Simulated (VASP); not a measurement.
# LiLaO3 (Pmm2) in VASP: notebook

LiLaO3 is run at these levels: r2SCAN+D3(BJ); tasks: single point.

Everything below comes from runs of VASP 6.6.1. Logs are shortened: lines on timing, memory, paths and dates and some standing lists are left out, and cuts for length are marked.

## 1. The cell of the first run

Symmetry: Pmm2, No. 25, orthorhombic system. Conventional cell: a = 3.823 Å, b = 3.823 Å, c = 3.823 Å, α = 90.00°, β = 90.00°, γ = 90.00°. Li (site symmetry mm2) has 6 O at 1.91 to 1.92 Å within 2.5 Å. Within 3.4 Å of La (site symmetry mm2) lie 12 O at 2.57 to 2.85 Å and 8 Li at 3.31 Å. O (site symmetry mm2) has 2 Li at 1.91 Å and 8 O at 2.57 to 2.85 Å and 4 La at 2.70 Å within 2.9 Å. Within 2.5 Å of O (site symmetry mm2) lie 2 Li at 1.91 Å. Within 2.6 Å of O (site symmetry mm2) lie 2 Li at 1.92 Å and 2 La at 2.57 Å and 2 O at 2.57 Å.

## 2. Single point, r2SCAN+D3(BJ)

Contents of POSCAR:

```
LiLaO3
1.0
    3.8226320000      0.0000000000      0.0000000000
    0.0000000000      3.8226320000      0.0000000000
    0.0000000000      0.0000000000      3.8226320000
Li La O
1 1 3
Direct
    0.5000000000      0.5000000000      0.5000000000
    0.0000000000      0.0000000000      0.0000000000
    0.5000000000      0.5000000000      0.0000000000
    0.5000000000      0.0000000000      0.5000000000
    0.0000000000      0.5000000000      0.4476800278
```

Contents of INCAR.step1:

```
SYSTEM = LiLaO3
PREC = Accurate ; ENCUT = 520
ISMEAR = 1 ; SIGMA = 0.1
LREAL = .False. ; LASPH = .True.
NELM = 100 ; NBANDS = 24
GGA = PE ; ALGO = Normal
EDIFF = 1E-4 ; LWAVE = .True.
LCHARG = .False.
```

Contents of INCAR.step2:

```
SYSTEM = LiLaO3
PREC = Accurate ; ENCUT = 520
EDIFF = 1E-6 ; ISMEAR = 1
SIGMA = 0.1 ; LREAL = .False.
LASPH = .True. ; NELM = 100
ALGO = Normal ; ISIF = 2
LWAVE = .False. ; LCHARG = .False.
METAGGA = R2SCAN ; LMIXTAU = .True.
IVDW = 12 ; VDW_S6 = 1.0
VDW_S8 = 0.78981345 ; VDW_A1 = 0.49484001
VDW_A2 = 5.73083694 ; NBANDS = 24
ISTART = 1
```

Contents of KPOINTS:

```
regular mesh
0
Gamma
  5 5 5
  0 0 0
```

Potentials or basis: VASP PAW PBE potentials, release 64 (Li_sv, La, O).

Run with:

```bash
$ cat potpaw_PBE.64/Li_sv/POTCAR potpaw_PBE.64/La/POTCAR potpaw_PBE.64/O/POTCAR > POTCAR
$ cp INCAR.step1 INCAR
$ mpirun -np 1 vasp_std > vasp.out
$ cp INCAR.step2 INCAR
$ mpirun -np 1 vasp_std > vasp.out
```

OUTCAR:

```text
SYSTEM = LiLaO3
   PREC = Accurate
   ENCUT = 520
   EDIFF = 1E-6
   ISMEAR = 1
   LREAL = .False.
   LASPH = .True.
   NELM = 100
   ISIF = 2
   METAGGA = R2SCAN
   IVDW = 12
   ISTART = 1
 IVDW          = 12

 ion  position               nearest neighbor table
   1  0.500  0.500  0.500-   3 1.91   4 1.91   3 1.91   4 1.91   5 1.92   5 1.92
   2  0.000  0.000  0.000-   5 2.57   5 2.57   3 2.70   4 2.70   3 2.70   4 2.70   3 2.70   4 2.70
                             4 2.70   3 2.70
   3  0.500  0.500  0.000-   1 1.91   1 1.91   2 2.70   2 2.70   2 2.70   2 2.70
   4  0.500  0.000  0.500-   1 1.91   1 1.91   2 2.70   2 2.70   2 2.70   2 2.70
   5  0.000  0.500  0.448-   1 1.92   1 1.92   2 2.57   2 2.57

  LATTYP: Found a simple cubic cell.
 ALAT       =     3.8226320000

  Lattice vectors:

 A1 = (   3.8226320000,   0.0000000000,   0.0000000000)
 A2 = (   0.0000000000,   3.8226320000,   0.0000000000)
 A3 = (   0.0000000000,   0.0000000000,   3.8226320000)

Analysis of symmetry for initial positions (statically):
=====================================================================
 Subroutine PRICEL returns:
 Original cell was already a primitive cell.

 Routine SETGRP: Setting up the symmetry group for a
 simple cubic supercell.

 Subroutine GETGRP returns: Found  4 space group operations
 (whereof  4 operations were pure point group operations)
 out of a pool of 48 trial point group operations.

The static configuration has the point symmetry C_2v.

Analysis of symmetry for dynamics (positions and initial velocities):
=====================================================================
 Subroutine PRICEL returns:
 Original cell was already a primitive cell.

 Routine SETGRP: Setting up the symmetry group for a
 simple cubic supercell.

 Subroutine GETGRP returns: Found  4 space group operations
 (whereof  4 operations were pure point group operations)
 out of a pool of 48 trial point group operations.

The dynamic configuration has the point symmetry C_2v.

 Subroutine INISYM returns: Found  4 space group operations
 (whereof  4 operations are pure point group operations),
 and found     1 'primitive' translations

----------------------------------------------------------------------------------------

                                     Primitive cell

  volume of cell :      55.8583

  direct lattice vectors                    reciprocal lattice vectors
     3.822632000  0.000000000  0.000000000     0.261599861  0.000000000  0.000000000
     0.000000000  3.822632000  0.000000000     0.000000000  0.261599861  0.000000000
     0.000000000  0.000000000  3.822632000     0.000000000  0.000000000  0.261599861

[... 94 lines left out ...]
   NFREE  =      0    steps in history (QN), initial steepest desc. (CG)
   ISIF   =      2    stress and relaxation
   ISYM   =      2    0-nonsym 1-usesym 2-fastsym
   POTIM  = 0.5000    time-step for ionic-motion
   TEBEG  =    0.0;   TEEND  =   0.0 temperature during run
   PSTRESS=    0.0 pullay stress
   NELECT =      32.0000    total number of electrons
   NUPDOWN=      -1.0000    fix difference up-down
   EMIN   =  10.00;   EMAX   =-10.00  energy-range for DOS
   EFERMI =   0.00;   METHOD = LEGACY
   ISMEAR =     1;   SIGMA  =   0.10  broadening in eV -4-tet -1-fermi 0-gaus
   EFERMI_NEDOS =   21; number of points for ismear=-14 and -15
   IALGO  =     38    algorithm
   IMIX   =      4    mixing-type and parameters
     AMIX     =   0.40;   BMIX     =  1.00
     AMIX_MAG =   1.60;   BMIX_MAG =  1.00
  volume/ion in A,a.u.               =      11.17        75.39
  Fermi-wavevector in a.u.,A,eV,Ry     =   1.359656  2.569377 25.152602  1.848664
  Thomas-Fermi vector in A             =   2.486385
   LORBIT       =      0    0 simple, 1 ext, 2 COOP (PROOUT), +10 PAW based schemes
   METAGGA = R2SCAN    functional components
   LHFCALC =     F    Hartree Fock is set to
   AEXX    =    0.0000 exact exchange contribution
   IVDW    =    12    specifies the selected vdW correction
   LEPSILON=     F    determine dielectric tensor
   LRPA    =     F    only Hartree local field effects (RPA)
 non-spin polarized calculation
 Methfessel and Paxton  Order N= 1 SIGMA  =   0.10
  energy-cutoff  :      520.00
  volume of cell :       55.86
 maximum number of plane-waves:      1516
   NGX = 15   NGY = 15   NGZ = 15

 number of electron      31.9999994 magnetization

 Free energy of the ion-electron system (eV)
  ---------------------------------------------------
  ext. energy  EPLUGINS =         0.00000000
  ---------------------------------------------------
  free energy    TOTEN  =       -60.44499425 eV

  energy without entropy =      -60.44633538  energy(sigma->0) =      -60.44544130

 E-fermi :   5.0643     XC(G=0): -11.7867

 val. band max:        5.0553984621   @ k =   0.4000   0.2000   0.2000
 cond. band min:       5.0947883229   @ k =   0.0000   0.2000   0.4000
 fundamental gap:      0.0393898608
 Fermi energy:         5.0642783343

 k-point     1 :       0.0000    0.0000    0.0000
  band No.  band energies     occupation
      1     -38.0653      2.00000
      2     -26.0935      2.00000
      3     -12.8169      2.00000
      4     -11.4945      2.00000
      5     -11.4184      2.00000
      6      -9.1559      2.00000
[... 637 lines left out ...]
     23      10.5967      0.00000
     24      10.7137      0.00000

 [... further k-points ...]

------------------------ aborting loop because EDIFF is reached ----------------------------------------

 Edisp (eV)   -0.56281

 E8    (eV) :    -0.1968

  FORCE on cell =-STRESS in cart. coord.  units (eV):
  Direction    XX          YY          ZZ          XY          YZ          ZX
  --------------------------------------------------------------------------------------
  -------------------------------------------------------------------------------------
  Total      -2.20832    -1.91591    -2.06429     0.00000     0.00000     0.00000
  in kB     -63.34116   -54.95375   -59.20994     0.00000     0.00000     0.00000
  external pressure =      -59.17 kB  Pullay stress =        0.00 kB

 VOLUME and BASIS-vectors are now :
 -----------------------------------------------------------------------------
  energy-cutoff  :      520.00
  volume of cell :       55.86
      direct lattice vectors                 reciprocal lattice vectors
     3.822632000  0.000000000  0.000000000     0.261599861  0.000000000  0.000000000
     0.000000000  3.822632000  0.000000000     0.000000000  0.261599861  0.000000000
     0.000000000  0.000000000  3.822632000     0.000000000  0.000000000  0.261599861

 POSITION                                       TOTAL-FORCE (eV/Angst)
 -----------------------------------------------------------------------------------
      1.91132      1.91132      1.91132         0.000000      0.000000     -0.039444
      0.00000      0.00000      0.00000         0.000000      0.000000     -0.006473
      1.91132      1.91132      0.00000         0.000000      0.000000     -0.454992
      1.91132      0.00000      1.91132         0.000000      0.000000      0.103251
      0.00000      1.91132      1.71132         0.000000      0.000000      0.397657
 -----------------------------------------------------------------------------------
    total drift:                                0.000000      0.000000      0.015014

  FREE ENERGIE OF THE ION-ELECTRON SYSTEM (eV)
  ---------------------------------------------------
  free  energy   TOTEN  =       -61.0078084637 eV

  energy  without entropy=      -61.0091495884  energy(sigma->0) =      -61.00825551
```

OSZICAR.step1:

```text
N       E                     dE             d eps       ncg     rms          rms(c)
DAV:   1     0.279178237709E+03    0.27918E+03   -0.13967E+04  1504   0.202E+03
DAV:   2     0.156555638824E+02   -0.26352E+03   -0.21650E+03  1448   0.349E+02
DAV:   3    -0.296111611631E+02   -0.45267E+02   -0.43549E+02  1968   0.142E+02
DAV:   4    -0.332160248688E+02   -0.36049E+01   -0.34508E+01  2072   0.362E+01
DAV:   5    -0.334428522149E+02   -0.22683E+00   -0.22522E+00  1896   0.787E+00    0.833E+00
DAV:   6    -0.312422055454E+02    0.22006E+01   -0.12370E+01  2016   0.199E+01    0.359E+00
DAV:   7    -0.313271629844E+02   -0.84957E-01   -0.11029E+00  1952   0.701E+00    0.329E+00
DAV:   8    -0.312630717682E+02    0.64091E-01   -0.51983E-01  1800   0.365E+00    0.189E+00
DAV:   9    -0.312544292487E+02    0.86425E-02   -0.99883E-02  1816   0.227E+00    0.503E-01
DAV:  10    -0.312543131340E+02    0.11611E-03   -0.19037E-02  2024   0.873E-01    0.407E-01
DAV:  11    -0.312534778209E+02    0.83531E-03   -0.77695E-03  2088   0.582E-01    0.100E-01
DAV:  12    -0.312535364598E+02   -0.58639E-04   -0.74420E-04  1808   0.237E-01
   1 F= -.31253536E+02 E0= -.31254032E+02  d E =0.148577E-02
```

Wall time 5.3 min (1 thread of Intel Xeon 8259CL, shared host); peak memory 0.21 GiB.

Results:

* Free energy: -61.0078 eV
* Largest force: 0.455 eV/Å
* Band gap on the k mesh: zero (bands 16 and 17 overlap by 0.54 eV)
* Dispersion energy per atom: -0.113 eV

Forces in eV/Å, atoms in the order of the input:
```
Li   0.000  0.000 -0.039
La   0.000  0.000 -0.006
O    0.000  0.000 -0.455
O    0.000  0.000  0.103
O    0.000  0.000  0.398
```

Caveat: the cutoff is under 1.25 times the usual one of these potentials, so pressure, stress and relaxed cells hold a basis-set (Pulay) error; the PAW data sets were made with another functional, which shifts forces and pressure a little; spin-orbit coupling is left out, which moves the levels of the heavy elements.

## 3. Single point, r2SCAN+D3(BJ)

Changes to POSCAR since step 2:

```diff
@@ -12,2 +12,2 @@
     0.5000000000      0.0000000000      0.5000000000
-    0.0000000000      0.5000000000      0.4476800278
+    0.0000000000      0.5000000000      0.5523199722
```

Contents of INCAR.step1:

```
PREC = Accurate ; ENCUT = 520
ISMEAR = 1 ; SIGMA = 0.1
LREAL = F ; LASPH = T
NELM = 80 ; NBANDS = 24
GGA = PE ; ALGO = Normal
EDIFF = 1E-4 ; LWAVE = T
LCHARG = F
```

Contents of INCAR.step2:

```
PREC = Accurate ; ENCUT = 520
EDIFF = 1E-6 ; ISMEAR = 1
SIGMA = 0.1 ; LREAL = F
LASPH = T ; NELM = 80
ALGO = Normal ; ISIF = 2
LWAVE = F ; LCHARG = F
METAGGA = R2SCAN ; LMIXTAU = T
IVDW = 12 ; VDW_S6 = 1.0
VDW_S8 = 0.78981345 ; VDW_A1 = 0.49484001
VDW_A2 = 5.73083694 ; NBANDS = 24
ISTART = 1
```

Contents of KPOINTS:

```
regular mesh
0
Gamma
  5 5 5
```

Potentials or basis: VASP PAW PBE potentials, release 64 (Li_sv, La, O).

Run with:

```bash
$ cat potpaw_PBE.64/Li_sv/POTCAR potpaw_PBE.64/La/POTCAR potpaw_PBE.64/O/POTCAR > POTCAR
$ cp INCAR.step1 INCAR
$ mpirun -np 1 vasp_std > vasp.out
$ cp INCAR.step2 INCAR
$ mpirun -np 1 vasp_std > vasp.out
```

Run time: 4.4 min. Hardware: 1 thread of Intel Xeon 8259CL, shared host; peak memory 0.22 GiB.

It converged, with:

- Free energy: -61.0078 eV
- Largest force: 0.455 eV/Å
- Band gap on the k mesh: zero (bands 16 and 17 overlap by 0.54 eV)
- Dispersion energy per atom: -0.113 eV

Forces in eV/Å, atoms in the order of the input:
```
Li   0.000  0.000  0.039
La   0.000  0.000  0.006
O    0.000  0.000  0.455
O    0.000  0.000 -0.103
O    0.000  0.000 -0.398
```

Levels at points of the mesh, in eV from the Fermi level:
| k point | band 13 | band 14 | band 15 | band 16 | band 17 | band 18 | band 19 | band 20 |
| --- | --- | --- | --- | --- | --- | --- | --- | --- |
| (0.00, 0.00, 0.00) | -1.20 | -1.14 | 0.31 | 0.33 | 0.39 | 4.39 | 4.51 | 5.46 |

Caveat: the cutoff is under 1.25 times the usual one of these potentials, so pressure, stress and relaxed cells hold a basis-set (Pulay) error; the PAW data sets were made with another functional, which shifts forces and pressure a little; spin-orbit coupling is left out, which moves the levels of the heavy elements.
